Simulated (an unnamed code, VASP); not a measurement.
## HgBr2: VASP beside the unnamed code

One calculation is typed for both programs; each brings its own data sets and cutoff. How far apart do they land? The structure shown is the end of the VASP relaxation below.

Calculated with the unnamed code; plane waves, with VASP 6.6.1 beside it; single point at r2SCAN and band structure at r2SCAN.

### Step 1. Starting point

The cell holds 9 atoms: 6 Br and 3 Hg. Its edges and angles: a = 7.184 Å, b = 7.184 Å, c = 18.169 Å, α = 90.0°, β = 90.0°, γ = 120.0°. It derives from HgBr2. As first built, before any earlier steps moved the atoms: kind sheets cut from a layered crystal; sheets 1. Vacuum lies along c.

As a file:

```
Br Hg
1.0
     7.18384    0.00000    0.00000
    -3.59192    6.22139    0.00000
     0.00000    0.00000   18.16865
Br Hg
6 3
Cartesian
  -2.3925 4.1464 10.6393
  1.1952 6.2202 10.6393
  1.1973 2.0762 10.6393
  5.9854 2.0700 7.5296
  2.3985 4.1485 7.5296
  2.3919 0.0029 7.5296
  3.5919 2.0738 9.0769
  0.0000 4.1476 9.0834
  0.0000 0.0000 9.0899
```

### Step 2. VASP: relaxation, r2SCAN

This run makes the geometry at which the two programs are then compared.

Lines of VASP's logs that name or quote its potential files are left out.

Input file INCAR:

```
SYSTEM = HgBr2
PREC = Normal
ENCUT = 300
EDIFF = 1E-05
NELM = 120
ISMEAR = 0
SIGMA = 0.05
LREAL = .FALSE.
ALGO = Normal
METAGGA = R2SCAN
LASPH = .TRUE.
NBANDS = 48
LORBIT = 11
LWAVE = .FALSE.
LCHARG = .FALSE.
KPAR = 4
IBRION = 2
NSW = 40
ISIF = 2
EDIFFG = -0.03
POTIM = 0.4
MAXMIX = 40
IDIPOL = 3
LDIPOL = .TRUE.
DIPOL = 0.5 0.5 0.5
```

Input file POSCAR:

```
HgBr2
1.0
    7.1838422870      0.0000000000      0.0000000000
   -3.5919211430      6.2213899170      0.0000000000
    0.0000000000      0.0000000000     18.1686489108
Br Hg
6 3
Direct
    0.0052436670      0.6771743330      0.5872010060
    0.6719306670      0.9947563330      0.5872010060
    0.3228256670      0.3280693330      0.5872010060
    0.9922516670      0.3370843330      0.4127989940
    0.6629156670      0.6551673330      0.4127989940
    0.3448326670      0.0077483330      0.4127989940
    0.6666666670      0.3333333330      0.5118511390
    0.3333333330      0.6666666670      0.4979327810
    0.0000000000      0.0000000000      0.4901121830
```

Input file KPOINTS:

```
Automatic mesh
0
Gamma
6 6 1
0 0 0
```

The projector-augmented-wave data sets are Br and Hg (PBE family, release 64).

Command:

```console
> mpirun -np 4 vasp_std
```

Numbers of over 12 decimals in the logs are rounded to 6 here.

The log of the run:

```text
[banner, memory and clock lines left out]
running    4 mpi-ranks, on    1 nodes
 distrk:  each k-point on    1 cores,    4 groups
 distr:  one band on    1 cores,    1 groups

 POSCAR found type information on POSCAR BrHg
 POSCAR found :  2 types and       9 ions
|                                                                             |
|               ----> ADVICE to this user running VASP <----                  |
|                                                                             |
|     You enforced a specific xc type in the INCAR file but a different       |
|     [... a line on the potential file left out ...]
|     I HOPE YOU KNOW WHAT YOU ARE DOING!                                     |
|                                                                             |

 LDA part: xc-table for (None), standard interpolation
 POSCAR, INCAR and KPOINTS ok, starting setup
 FFT: planning ... GRIDC
 FFT: planning ... GRID_SOFT
 FFT: planning ... GRID
 WAVECAR not read
 entering main loop
       N       E                     dE             d eps       ncg     rms          rms(c)
DAV:   1     0.343814699882E+03    0.34381E+03   -0.21484E+04   800   0.800E+02
DAV:   2    -0.181410675249E+03   -0.52523E+03   -0.51129E+03  1088   0.226E+02
DAV:   3    -0.252485450452E+03   -0.71075E+02   -0.70381E+02   824   0.888E+01
DAV:   4    -0.254214879244E+03   -0.17294E+01   -0.17248E+01   912   0.151E+01
DAV:   5    -0.254248875035E+03   -0.33996E-01   -0.33992E-01   904   0.191E+00    0.113E+01
DAV:   6    -0.232069016780E+03    0.22180E+02   -0.12331E+01   840   0.310E+01    0.164E+01
DAV:   7    -0.232141108026E+03   -0.72091E-01   -0.10617E+00   896   0.497E+00    0.164E+01
DAV:   8    -0.232312443431E+03   -0.17134E+00   -0.16303E-01   888   0.246E+00    0.179E+01
DAV:   9    -0.232992913651E+03   -0.68047E+00   -0.79055E+00   808   0.154E+01    0.157E+01
DAV:  10    -0.232331047671E+03    0.66187E+00   -0.13208E+00   800   0.798E+00    0.126E+01
DAV:  11    -0.232262733922E+03    0.68314E-01   -0.83757E-02   880   0.128E+00    0.106E+01
DAV:  12    -0.232258942498E+03    0.37914E-02   -0.35303E-03   872   0.233E-01    0.103E+01
DAV:  13    -0.232216044027E+03    0.42898E-01   -0.16823E-02   928   0.816E-01    0.919E+00
DAV:  14    -0.232103560333E+03    0.11248E+00   -0.26192E-01   912   0.316E+00    0.505E+00
[...]
DAV:  18    -0.232093163972E+03    0.43498E-02   -0.22908E-02   832   0.589E-01    0.115E+00
DAV:  19    -0.232089907791E+03    0.32562E-02   -0.22658E-02   888   0.908E-01    0.320E-01
DAV:  20    -0.232090493051E+03   -0.58526E-03   -0.33751E-03   864   0.263E-01    0.405E-01
DAV:  21    -0.232090853296E+03   -0.36025E-03   -0.97275E-04   848   0.198E-01    0.193E-01
DAV:  22    -0.232091348464E+03   -0.49517E-03   -0.85342E-04   928   0.157E-01    0.106E-01
DAV:  23    -0.232091484384E+03   -0.13592E-03   -0.15787E-04   856   0.604E-02    0.975E-02
DAV:  24    -0.232091512446E+03   -0.28062E-04   -0.17885E-05   608   0.267E-02    0.125E-01
DAV:  25    -0.232091509548E+03    0.28981E-05   -0.12967E-05   608   0.249E-02
   1 F= -.23209151E+03 E0= -.23209151E+03  d E =-.232092E+03
[... from here on, the cycles between the ionic steps are left out ...]
   2 F= -.23209824E+03 E0= -.23209824E+03  d E =-.673474E-02
   3 F= -.23211022E+03 E0= -.23211022E+03  d E =-.187154E-01
   4 F= -.23211164E+03 E0= -.23211164E+03  d E =-.201329E-01
   5 F= -.23211249E+03 E0= -.23211249E+03  d E =-.850619E-03
   6 F= -.23211480E+03 E0= -.23211480E+03  d E =-.315567E-02
   7 F= -.23211859E+03 E0= -.23211859E+03  d E =-.694276E-02
   8 F= -.23212315E+03 E0= -.23212315E+03  d E =-.115085E-01
   9 F= -.23211901E+03 E0= -.23211901E+03  d E =-.737228E-02
  10 F= -.23212374E+03 E0= -.23212374E+03  d E =-.120946E-01
  11 F= -.23212524E+03 E0= -.23212524E+03  d E =-.150369E-02
 ZBRENT: can't locate minimum, use default step
 trial-energy change:   -0.001504  1 .order   -0.001390   -0.001553   -0.001227
 step:   7.8416(harm=  9.3342)  dis= 0.04330  next Energy=  -232.127435 (dE=-0.370E-02)
 bond charge predicted
       N       E                     dE             d eps       ncg     rms          rms(c)
DAV:   1    -0.232065425217E+03    0.59807E-01   -0.23172E+01   768   0.182E+01    0.676E-01
DAV:   2    -0.232126658088E+03   -0.61233E-01   -0.19279E-01   800   0.198E+00    0.126E-01
DAV:   3    -0.232127056378E+03   -0.39829E-03   -0.28461E-03   840   0.239E-01    0.317E-02
DAV:   4    -0.232127120284E+03   -0.63905E-04   -0.74806E-05   760   0.512E-02    0.298E-02
DAV:   5    -0.232127105674E+03    0.14610E-04   -0.69020E-06   600   0.160E-02    0.320E-02
DAV:   6    -0.232127099326E+03    0.63472E-05   -0.49248E-06   536   0.140E-02
  12 F= -.23212710E+03 E0= -.23212710E+03  d E =-.336230E-02
 curvature: -17.30 expect dE=-0.640E-03 dE for cont linesearch -0.501E-05
 trial: gam=-0.00741 g(F)=  0.370E-04 g(S)=  0.000E+00 ort = 0.298E-04 (trialstep = 0.314E+01)
 search vector abs. value=  0.367E-04
 reached required accuracy - stopping structural energy minimisation
```

Hardware: 4 MPI ranks of Intel Xeon Platinum 8259CL at 2.50GHz (Skylake/Cascade Lake), shared host.

OUTCAR, selected parts (step 2):

```text
ion  position               nearest neighbor table
   1  0.005  0.677  0.587-   7 2.81   8 2.89   9 2.93
   2  0.672  0.995  0.587-   7 2.81   8 2.89   9 2.93
   3  0.323  0.328  0.587-   7 2.81   8 2.89   9 2.93
   4  0.992  0.337  0.413-   9 2.82   8 2.86   7 2.94
   5  0.663  0.655  0.413-   9 2.82   8 2.86   7 2.94
   6  0.345  0.008  0.413-   9 2.82   8 2.86   7 2.94
   7  0.667  0.333  0.512-   2 2.81   1 2.81   3 2.81   5 2.94   6 2.94   4 2.94
   8  0.333  0.667  0.498-   6 2.86   4 2.86   5 2.86   1 2.89   2 2.89   3 2.89
   9  0.000  0.000  0.490-   4 2.82   5 2.82   6 2.82   2 2.93   3 2.93   1 2.93

  LATTYP: Found a hexagonal cell.
 ALAT       =     7.1838422870
 C/A-ratio  =     2.5290990789

 Subroutine GETGRP returns: Found  3 space group operations
 (whereof  3 operations were pure point group operations)

The static configuration has the point symmetry C_3 .

 Found      8 irreducible k-points:

   k-points           NKPTS =      8   k-points in BZ     NKDIM =      8   number of bands    NBANDS=     48

   dimension x,y,z NGX =    30 NGY =   30 NGZ =   80
   dimension x,y,z NGXF=    60 NGYF=   60 NGZF=  160

   ENCUT  =  300.0 eV  22.05 Ry    4.70 a.u.  10.15 10.15 25.66*2*pi/ulx,y,z

   NELECT =      78.0000    total number of electrons

 k-points in reciprocal lattice and weights: Automatic mesh
   0.00000000  0.00000000  0.00000000       0.028
   0.16666667 -0.00000000  0.00000000       0.167
   0.33333333 -0.00000000  0.00000000       0.167
   0.50000000  0.00000000  0.00000000       0.083
   0.16666667  0.16666667  0.00000000       0.167
   0.33333333  0.16666667  0.00000000       0.167
  -0.33333333  0.50000000  0.00000000       0.167
   0.33333333  0.33333333  0.00000000       0.056

 dipolmoment           0.000000      0.000000      0.001360 electrons x Angstroem

 average (electrostatic) potential at core
       1 -73.9082       2 -73.9082       3 -73.9082       4 -73.9141       5 -73.9141
       6 -73.9141       7 -51.9523       8 -51.9544       9 -51.9528

 E-fermi :  -4.8503

 k-point     1 :       0.0000    0.0000    0.0000
  band No.  band energies     occupation
    ...
     35      -5.4395      2.00000
     36      -5.4369      2.00000
     37      -5.4368      2.00000
     38      -5.0970      2.00000
     39      -5.0970      2.00000
     40      -2.6557      0.00000
     41      -1.8671      0.00000
     42      -1.8625      0.00000
     43       0.5823      0.00000
     44       2.2486      0.00000
    ...

 k-point     2 :       0.1667   -0.0000    0.0000
  band No.  band energies     occupation
    ...
     35      -5.4741      2.00000
     36      -5.3516      2.00000
     37      -5.3361      2.00000
     38      -5.2908      2.00000
     39      -5.1302      2.00000
     40      -2.4555      0.00000
     41      -1.9495      0.00000
     42      -1.9013      0.00000
     43       0.9041      0.00000
     44       2.2394      0.00000
    ...

 k-point     3 :       0.3333   -0.0000    0.0000
  band No.  band energies     occupation
    ...
     35      -5.4915      2.00000
     36      -5.3173      2.00000
     37      -5.3147      2.00000
     38      -5.3102      2.00000
     39      -5.2574      2.00000
     40      -2.1877      0.00000
     41      -2.1191      0.00000
     42      -1.9347      0.00000
     43       1.6182      0.00000
     44       1.7746      0.00000
    ...

  Total       -2.0245260     -2.0245260     -0.4836919      0.0000003      0.0000000     -0.0000000
  in kB       -3.9945429     -3.9945429     -0.9543607      0.0000007      0.0000000     -0.0000000
  external PRESSURE =      -2.9811488 kB  Pullay stress =       0.0000000 kB

  energy-cutoff  :      300.00
  volume of cell :      812.02
      direct lattice vectors                 reciprocal lattice vectors
     7.183842287  0.000000000  0.000000000     0.139201274  0.080367893  0.000000000
    -3.591921143  6.221389917  0.000000000     0.000000000  0.160735786  0.000000000
     0.000000000  0.000000000 18.168648911     0.000000000  0.000000000  0.055039866

 POSITION                                       TOTAL-FORCE (eV/Angst)
 -----------------------------------------------------------------------------------
     -2.39253      4.14637     10.63930        -0.004795     -0.003029     -0.007064
      1.19520      6.22020     10.63930        -0.000226      0.005667     -0.007064
      1.19733      2.07621     10.63930         0.005020     -0.002638     -0.007064
      5.98537      2.06996      7.52964         0.009653      0.008186      0.000506
      2.39852      4.14851      7.52964        -0.011915      0.004267      0.000506
      2.39187      0.00292      7.52964         0.002262     -0.012453      0.000506
      3.59192      2.07380      9.07689        -0.000000     -0.000000      0.013203
     -0.00000      4.14759      9.08344        -0.000000     -0.000000     -0.000996
      7.18384      0.00000      9.08988        -0.000000     -0.000000      0.007466
 -----------------------------------------------------------------------------------
    total drift:                               -0.000009      0.000013      0.000234

  FREE ENERGIE OF THE ION-ELECTRON SYSTEM (eV)
  ---------------------------------------------------
  free  energy   TOTEN  =      -232.1270993263 eV

  energy  without entropy=     -232.1270993263  energy(sigma->0) =     -232.12709933

 reached required accuracy - stopping structural energy minimisation

 vacuum level on the upper side and lower side of the slab         2.284         2.280

 total charge
# of ion       s       p       d       tot
------------------------------------------
    1        1.615   3.216   0.014   4.845
    2        1.615   3.216   0.014   4.845
    3        1.615   3.216   0.014   4.845
    4        1.615   3.216   0.014   4.845
    5        1.615   3.216   0.014   4.845
    6        1.615   3.216   0.014   4.845
    7        0.547   0.256   9.460  10.263
    8        0.547   0.255   9.460  10.262
    9        0.547   0.256   9.460  10.263
--------------------------------------------------
tot         11.331  20.064  28.464  59.859

[... 3 further parts left out ...]
```

The run keeps the 3 symmetry operations of its start, so it cannot find a distortion of lower symmetry.

[end of part 1 of 2]

[Lines on the potential files, build, host, timing and source positions are cut from VASP's logs without a mark.]

[Logs are printed without paths, hosts, clocks, repeated set-up lines and the standing remarks that a program may print on its own settings, such as how far it seeks lower states.]

[Hosts, paths, dates, database ids (printed as entryN), source tags and the programs' standing remarks are cut or masked in the printed files.]
